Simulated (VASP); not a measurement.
# Pd3F in VASP: a series of runs

The runs below take Pd3F through single point, with PBE.

Program: VASP 6.6.1. These are calculated values, not measurements. Logs are shortened: lines on timing, memory, paths and dates and some standing lists are left out, and cuts for length are marked.

## Step 1: The cell of the first run

The cell holds a slab with vacuum, 4 atoms: a = 2.788 Å, b = 2.788 Å, c = 19.387 Å, α = 90.00°, β = 90.00°, γ = 90.00°.

## Step 2: Single point, PBE (F over (2/6, 2/6) of the surface cell, its height relaxed)

Contents of INCAR:

```
SYSTEM = Pd3F
ALGO = Fast
DIPOL = 0.5 0.5 0.351
EDIFF = 1E-7
ENCUT = 520
GGA = PE
IDIPOL = 3
ISIF = 2
ISMEAR = 0
LASPH = .True.
LCHARG = .False.
LDIPOL = .True.
LREAL = .False.
LWAVE = .False.
NBANDS = 26
NELM = 80
PREC = Accurate
SIGMA = 0.1
```

Contents of KPOINTS:

```
k-points
0
Gamma
  10 10 1
  0 0 0
```

Contents of POSCAR:

```
Pd3F
1.0
    2.7875943971      0.0000000000      0.0000000000
    0.0000000000      2.7875943971      0.0000000000
    0.0000000000      0.0000000000     19.3873314266
Pd F
3 1
Direct
    0.5000000000      0.5000000000      0.2063202981
    0.0000000000      0.0000000000      0.3065748038
    0.5000000000      0.5000000000      0.4068291429
    0.8333333333      0.8333333333      0.4826733830
```

Potentials or basis: VASP PAW PBE potentials, release 64 (Pd, F).

Command:

```
cat potpaw_PBE.64/Pd/POTCAR potpaw_PBE.64/F/POTCAR > POTCAR
mpirun -np 1 vasp_std > vasp.out
```

OUTCAR:

```text
SYSTEM = Pd3F
   EDIFF = 1E-7
   ENCUT = 520
   GGA = PE
   ISIF = 2
   ISMEAR = 0
   LASPH = .True.
   LREAL = .False.
   NELM = 80
   PREC = Accurate

 ion  position               nearest neighbor table
   1  0.500  0.500  0.206-   2 2.77   2 2.77   2 2.77   2 2.77
   2  0.000  0.000  0.307-   3 2.77   3 2.77   3 2.77   3 2.77   1 2.77   1 2.77   1 2.77   1 2.77

   3  0.500  0.500  0.407-   4 1.97   4 2.55   4 2.55   2 2.77   2 2.77   2 2.77   2 2.77
   4  0.833  0.833  0.483-   3 1.97   3 2.55   3 2.55

  LATTYP: Found a simple tetragonal cell.
 ALAT       =     2.7875943971
 C/A-ratio  =     6.9548609535

  Lattice vectors:

 A1 = (   2.7875943971,   0.0000000000,   0.0000000000)
 A2 = (   0.0000000000,   2.7875943971,   0.0000000000)
 A3 = (   0.0000000000,   0.0000000000,  19.3873314266)

Analysis of symmetry for initial positions (statically):
=====================================================================
 Subroutine PRICEL returns:
 Original cell was already a primitive cell.

 Routine SETGRP: Setting up the symmetry group for a
 simple tetragonal supercell.

 Subroutine GETGRP returns: Found  2 space group operations
 (whereof  2 operations were pure point group operations)
 out of a pool of 16 trial point group operations.

The static configuration has the point symmetry C_1h.

Analysis of symmetry for dynamics (positions and initial velocities):
=====================================================================
 Subroutine PRICEL returns:
 Original cell was already a primitive cell.

 Routine SETGRP: Setting up the symmetry group for a
 simple tetragonal supercell.

 Subroutine GETGRP returns: Found  2 space group operations
 (whereof  2 operations were pure point group operations)
 out of a pool of 16 trial point group operations.

The dynamic configuration has the point symmetry C_1h.

 Subroutine INISYM returns: Found  2 space group operations
 (whereof  2 operations are pure point group operations),
 and found     1 'primitive' translations

----------------------------------------------------------------------------------------

                                     Primitive cell

  volume of cell :     150.6528

  direct lattice vectors                    reciprocal lattice vectors
     2.787594397  0.000000000  0.000000000     0.358732246  0.000000000  0.000000000
     0.000000000  2.787594397  0.000000000     0.000000000  0.358732246  0.000000000
     0.000000000  0.000000000 19.387331427     0.000000000  0.000000000  0.051580075

  length of vectors
     2.787594397  2.787594397 19.387331427     0.358732246  0.358732246  0.051580075
[... 97 lines left out ...]
   NUPDOWN=      -1.0000    fix difference up-down
   EMIN   =  10.00;   EMAX   =-10.00  energy-range for DOS
   EFERMI =   0.00;   METHOD = LEGACY
   ISMEAR =     0;   SIGMA  =   0.10  broadening in eV -4-tet -1-fermi 0-gaus
   EFERMI_NEDOS =   21; number of points for ismear=-14 and -15
   IALGO  =     68    algorithm
   IMIX   =      4    mixing-type and parameters
     AMIX     =   0.40;   BMIX     =  1.00
     AMIX_MAG =   1.60;   BMIX_MAG =  1.00
  volume/ion in A,a.u.               =      37.66       254.16
  Fermi-wavevector in a.u.,A,eV,Ry     =   1.025218  1.937382 14.300710  1.051073
  Thomas-Fermi vector in A             =   2.159047
   LORBIT       =      0    0 simple, 1 ext, 2 COOP (PROOUT), +10 PAW based schemes
   GGA     = PE    functional components
   LHFCALC =     F    Hartree Fock is set to
   AEXX    =    0.0000 exact exchange contribution
   IVDW    =     0    specifies the selected vdW correction
   LEPSILON=     F    determine dielectric tensor
   LRPA    =     F    only Hartree local field effects (RPA)
 non-spin polarized calculation
 RMM-DIIS sequential band-by-band and
 Gauss-broadening in eV      SIGMA  =   0.10
  energy-cutoff  :      520.00
  volume of cell :      150.65
 maximum number of plane-waves:      4096
 NGX is ok and might be reduce to    24
   NGX = 11   NGY = 11   NGZ = 73

 dipolmoment           0.000000      0.000000     -0.029638 electrons x Angstroem

 number of electron      37.0000015 magnetization

 dipolmoment           0.000000      0.000000      0.149891 electrons x Angstroem

 Free energy of the ion-electron system (eV)
  ---------------------------------------------------
  ext. energy  EPLUGINS =         0.00000000
  ---------------------------------------------------
  free energy    TOTEN  =       -17.60680134 eV

  energy without entropy =      -17.56848330  energy(sigma->0) =      -17.58764232

 E-fermi :  -1.6456     XC(G=0):  -5.3260

 val. band max:       -1.6663045270   @ k =   0.2000   0.1000   0.0000
 cond. band min:      -1.6435019804   @ k =   0.3000   0.0000   0.0000
 fundamental gap:      0.0228025465
 Fermi energy:        -1.6456487963

 k-point     1 :       0.0000    0.0000    0.0000
  band No.  band energies     occupation
      1     -23.5523      2.00000
      2      -7.6921      2.00000
      3      -6.7222      2.00000
      4      -6.2950      2.00000
      5      -6.1056      2.00000
      6      -5.6153      2.00000
[... 685 lines left out ...]
     25       8.3105      0.00000
     26       9.9346      0.00000

 [... further k-points ...]

------------------------ aborting loop because EDIFF is reached ----------------------------------------

 vacuum level on the upper side and lower side of the slab       (xc-potential included)         1.669        -1.758

  FORCE on cell =-STRESS in cart. coord.  units (eV):
  Direction    XX          YY          ZZ          XY          YZ          ZX
  --------------------------------------------------------------------------------------
  -------------------------------------------------------------------------------------
  Total       -0.2822444     -0.2822444     -0.2506867     -0.1229622     -0.0543658     -0.0543647
  in kB       -3.0016407     -3.0016407     -2.6660275     -1.3076902     -0.5781746     -0.5781633
  external PRESSURE =      -2.8897697 kB  Pullay stress =       0.0000000 kB

 VOLUME and BASIS-vectors are now :
 -----------------------------------------------------------------------------
  energy-cutoff  :      520.00
  volume of cell :      150.65
      direct lattice vectors                 reciprocal lattice vectors
     2.787594397  0.000000000  0.000000000     0.358732246  0.000000000  0.000000000
     0.000000000  2.787594397  0.000000000     0.000000000  0.358732246  0.000000000
     0.000000000  0.000000000 19.387331427     0.000000000  0.000000000  0.051580075

 POSITION                                       TOTAL-FORCE (eV/Angst)
 -----------------------------------------------------------------------------------
      1.39380      1.39380      4.00000         0.017029      0.017029      0.057839
      0.00000      0.00000      5.94367         0.170240      0.170240      0.025607
      1.39380      1.39380      7.88733        -0.419773     -0.419773     -0.134494
      2.32300      2.32300      9.35775         0.232504      0.232504      0.051049
 -----------------------------------------------------------------------------------
    total drift:                               -0.000069     -0.000069      0.000910

  FREE ENERGIE OF THE ION-ELECTRON SYSTEM (eV)
  ---------------------------------------------------
  free  energy   TOTEN  =       -17.6068013406 eV

  energy  without entropy=      -17.5684832982  energy(sigma->0) =      -17.58764232

 vacuum level on the upper side and lower side of the slab         6.908         3.382
```

stdout:

```text
POSCAR found type information on POSCAR PdF
 POSCAR found :  2 types and       4 ions
 scaLAPACK will be used
 LDA part: xc-table for (Slater+PW92), standard interpolation
 POSCAR, INCAR and KPOINTS ok, starting setup
 FFT: planning ... GRIDC
 FFT: planning ... GRID_SOFT
 FFT: planning ... GRID
 WAVECAR not read
 entering main loop
```

Run time: 2.4 min. Hardware: 1 thread of Intel Xeon 6975P-C (Granite Rapids), shared host; peak memory 0.33 GiB.

What came out:

- Free energy: -17.6068 eV
- Largest force: 0.609 eV/Å
- Band gap on the k mesh: none (metal or under the smearing width)

Forces in eV/Å, atoms in the order of the input:
```
Pd   0.017  0.017  0.058
Pd   0.170  0.170  0.026
Pd  -0.420 -0.420 -0.134
F    0.233  0.233  0.051
```

Levels at points of the mesh, in eV from the Fermi level:
| k point | band 17 | band 18 | band 19 | band 20 | band 21 | band 22 |
| --- | --- | --- | --- | --- | --- | --- |
| (0.00, 0.00, 0.00) | -0.64 | -0.38 | -0.05 | -0.05 | 0.21 | 1.81 |
| (0.50, 0.00, 0.00) | -0.26 | -0.18 | 0.08 | 2.06 | 2.11 | 3.84 |
| (0.50, 0.50, 0.00) | 0.22 | 0.23 | 0.58 | 5.13 | 5.16 | 8.34 |

Caveat: an odd number of electrons without spin polarisation forces a metal; a magnetic or distorted state may lie lower.

## Step 3: Single point, PBE (F over (1/6, 1/6) of the surface cell, its height relaxed)

Contents of INCAR:

```
SYSTEM = Pd3F
  PREC = Accurate
  ENCUT = 520
  EDIFF = 1E-6
  ISMEAR = 0
  SIGMA = 0.1
  LREAL = .FALSE.
  LASPH = .TRUE.
  NELM = 100
  ALGO = Fast
  ISIF = 2
  LWAVE = .FALSE.
  LCHARG = .FALSE.
  LDIPOL = .TRUE.
  IDIPOL = 3
  DIPOL = 0.5 0.5 0.355
  GGA = PE
  NBANDS = 26
```

Contents of KPOINTS:

```
regular mesh
0
G
  10 10 1
  0 0 0
```

Edit POSCAR of step 2 so:

```diff
@@ -11,2 +11,2 @@
     0.5000000000      0.5000000000      0.4068291429
-    0.8333333333      0.8333333333      0.4826733830
+    0.6666666667      0.6666666667      0.4986887656
```

Potentials or basis: VASP PAW PBE potentials, release 64 (Pd, F).

Command:

```
cat potpaw_PBE.64/Pd/POTCAR potpaw_PBE.64/F/POTCAR > POTCAR
mpirun -np 1 vasp_std > vasp.out
```

Wall time 1.8 min (1 thread of Intel Xeon 6975P-C (Granite Rapids), shared host); peak memory 0.33 GiB.

Results (log left out):

```yaml
Free_energy: -17.4646 eV
Largest_force: 0.199 eV/Å
Band_gap_on_the_k_mesh: none (metal or under the smearing width)
```

Forces on the atoms (eV/Å):
```
Pd   0.011  0.011  0.041
Pd   0.093  0.093 -0.149
Pd  -0.132 -0.132  0.013
F    0.028  0.028  0.095
```

Levels at points of the mesh, in eV from the Fermi level:
```
           k point  band 15  band 16  band 17  band 18  band 19  band 20  band 21  band 22  band 23  band 24
(0.00, 0.00, 0.00)    -0.79    -0.71    -0.51    -0.40    -0.08     0.02     0.02     1.88     5.22     6.29
(0.50, 0.00, 0.00)    -0.61    -0.59    -0.33    -0.12     0.27     2.02     2.07     2.99     5.15     8.21
(0.50, 0.50, 0.00)    -0.27     0.12     0.24     0.56     0.68     4.96     5.00     8.22     8.24    10.26
```

Caveat: an odd number of electrons without spin polarisation forces a metal; a magnetic or distorted state may lie lower.

## Step 4: Single point, PBE (F over (1/6, 3/6) of the surface cell, its height relaxed)

Contents of INCAR:

```
ALGO = Fast
DIPOL = 0.5 0.5 0.350
EDIFF = 1E-6
ENCUT = 520
GGA = PE
IDIPOL = 3
ISIF = 2
ISMEAR = 0
LASPH = T
LCHARG = F
LDIPOL = T
LREAL = F
LWAVE = F
NBANDS = 26
NELM = 100
PREC = Accurate
SIGMA = 0.1
```

Contents of KPOINTS:

```
k-points
0
Gamma
  10 10 1
```

Edit POSCAR of step 3 so:

```diff
@@ -11,2 +11,2 @@
     0.5000000000      0.5000000000      0.4068291429
-    0.6666666667      0.6666666667      0.4986887656
+    0.6666666667      1.0000000000      0.4814152084
```

Command:

```
cat potpaw_PBE.64/Pd/POTCAR potpaw_PBE.64/F/POTCAR > POTCAR
mpirun -np 1 vasp_std > vasp.out
```

Wall time 2.2 min (1 thread of Intel Xeon 6975P-C (Granite Rapids), shared host); peak memory 0.34 GiB.

It converged, with:

```yaml
Free_energy: -17.8061 eV
Largest_force: 0.184 eV/Å
Band_gap_on_the_k_mesh: none (metal or under the smearing width)
```

Forces on the atoms (eV/Å):
```
Pd   0.034  0.000  0.051
Pd   0.183  0.000 -0.017
Pd  -0.054  0.000 -0.072
F   -0.163  0.000  0.039
```

Levels at points of the mesh, in eV from the Fermi level:
| k point | band 17 | band 18 | band 19 | band 20 | band 21 | band 22 |
| --- | --- | --- | --- | --- | --- | --- |
| (0.00, 0.00, 0.00) | -0.71 | -0.49 | -0.08 | -0.05 | 0.29 | 1.73 |
| (0.50, 0.00, 0.00) | -0.32 | -0.10 | 0.18 | 2.01 | 2.08 | 3.24 |
| (0.00, 0.50, 0.00) | -0.35 | -0.32 | -0.16 | 1.96 | 2.11 | 4.28 |
| (0.50, 0.50, 0.00) | 0.21 | 0.22 | 0.57 | 4.82 | 5.35 | 7.93 |

Caveat: an odd number of electrons without spin polarisation forces a metal; a magnetic or distorted state may lie lower.

## Step 5: Single point, PBE (F over (0/6, 3/6) of the surface cell, its height relaxed)

Contents of INCAR:

```
SYSTEM = Pd3F
ALGO = Fast ; DIPOL = 0.5 0.5 0.351
EDIFF = 1E-7 ; ENCUT = 520
GGA = PE ; IDIPOL = 3
ISIF = 2 ; ISMEAR = 0
LASPH = .TRUE. ; LCHARG = .FALSE.
LDIPOL = .TRUE. ; LREAL = .FALSE.
LWAVE = .FALSE. ; NBANDS = 26
NELM = 60 ; PREC = Accurate
SIGMA = 0.1
```

Contents of KPOINTS:

```
k-points
0
G
  10 10 1
  0 0 0
```

Edit POSCAR of step 4 so:

```diff
@@ -11,2 +11,2 @@
     0.5000000000      0.5000000000      0.4068291429
-    0.6666666667      1.0000000000      0.4814152084
+    0.5000000000      1.0000000000      0.4839845005
```

Command:

```
cat potpaw_PBE.64/Pd/POTCAR potpaw_PBE.64/F/POTCAR > POTCAR
mpirun -np 1 vasp_std > vasp.out
```

It took 2.8 min on 1 thread of Intel Xeon 6975P-C (Granite Rapids), shared host; peak memory 0.35 GiB.

Results (log left out):

```
Free energy            : -17.8477 eV
Largest force          : 0.051 eV/Å
Band gap on the k mesh : none (metal or under the smearing width)
```

Forces in eV/Å, atoms in the order of the input:
```
Pd   0.000  0.000  0.039
Pd   0.000  0.000 -0.051
Pd   0.000  0.000 -0.029
F    0.000  0.000  0.040
```

Levels at points of the mesh, in eV from the Fermi level:
| k point | band 16 | band 17 | band 18 | band 19 | band 20 | band 21 | band 22 | band 23 |
| --- | --- | --- | --- | --- | --- | --- | --- | --- |
| (0.00, 0.00, 0.00) | -0.91 | -0.61 | -0.61 | -0.08 | 0.00 | 0.30 | 1.72 | 5.17 |
| (0.50, 0.00, 0.00) | -0.46 | -0.37 | -0.08 | 0.23 | 1.99 | 2.06 | 2.97 | 5.16 |
| (0.00, 0.50, 0.00) | -0.43 | -0.38 | -0.32 | -0.20 | 1.95 | 2.11 | 4.21 | 5.17 |
| (0.50, 0.50, 0.00) | 0.04 | 0.22 | 0.25 | 0.58 | 4.72 | 5.38 | 7.85 | 9.04 |

Caveat: an odd number of electrons without spin polarisation forces a metal; a magnetic or distorted state may lie lower.

## Step 6: Overview

```csv
cell,further INCAR settings,gap on the mesh (eV),largest force (eV/Å)
"F over (2/6, 2/6) of the surface cell, its height relaxed",ALGO = Fast; EDIFF = 1e-07; NBANDS = 26,none,0.61
"F over (1/6, 1/6) of the surface cell, its height relaxed",ALGO = Fast; EDIFF = 1e-06; NBANDS = 26,none,0.20
"F over (1/6, 3/6) of the surface cell, its height relaxed",ALGO = Fast; EDIFF = 1e-06; NBANDS = 26,none,0.18
"F over (0/6, 3/6) of the surface cell, its height relaxed",ALGO = Fast; EDIFF = 1e-07; NBANDS = 26,none,0.05
```

Alike in all rows: task single point; level PBE; potentials or basis VASP PAW PBE potentials, release 64 (Pd, F); no spin polarisation; k mesh 10 × 10 × 1; cutoff (eV) 520; smearing gaussian 0.1 eV.

Caveats: an odd number of electrons without spin polarisation forces a metal; a magnetic or distorted state may lie lower.

Total energies depend on the potentials used, so only differences within one code and one set of settings carry meaning.
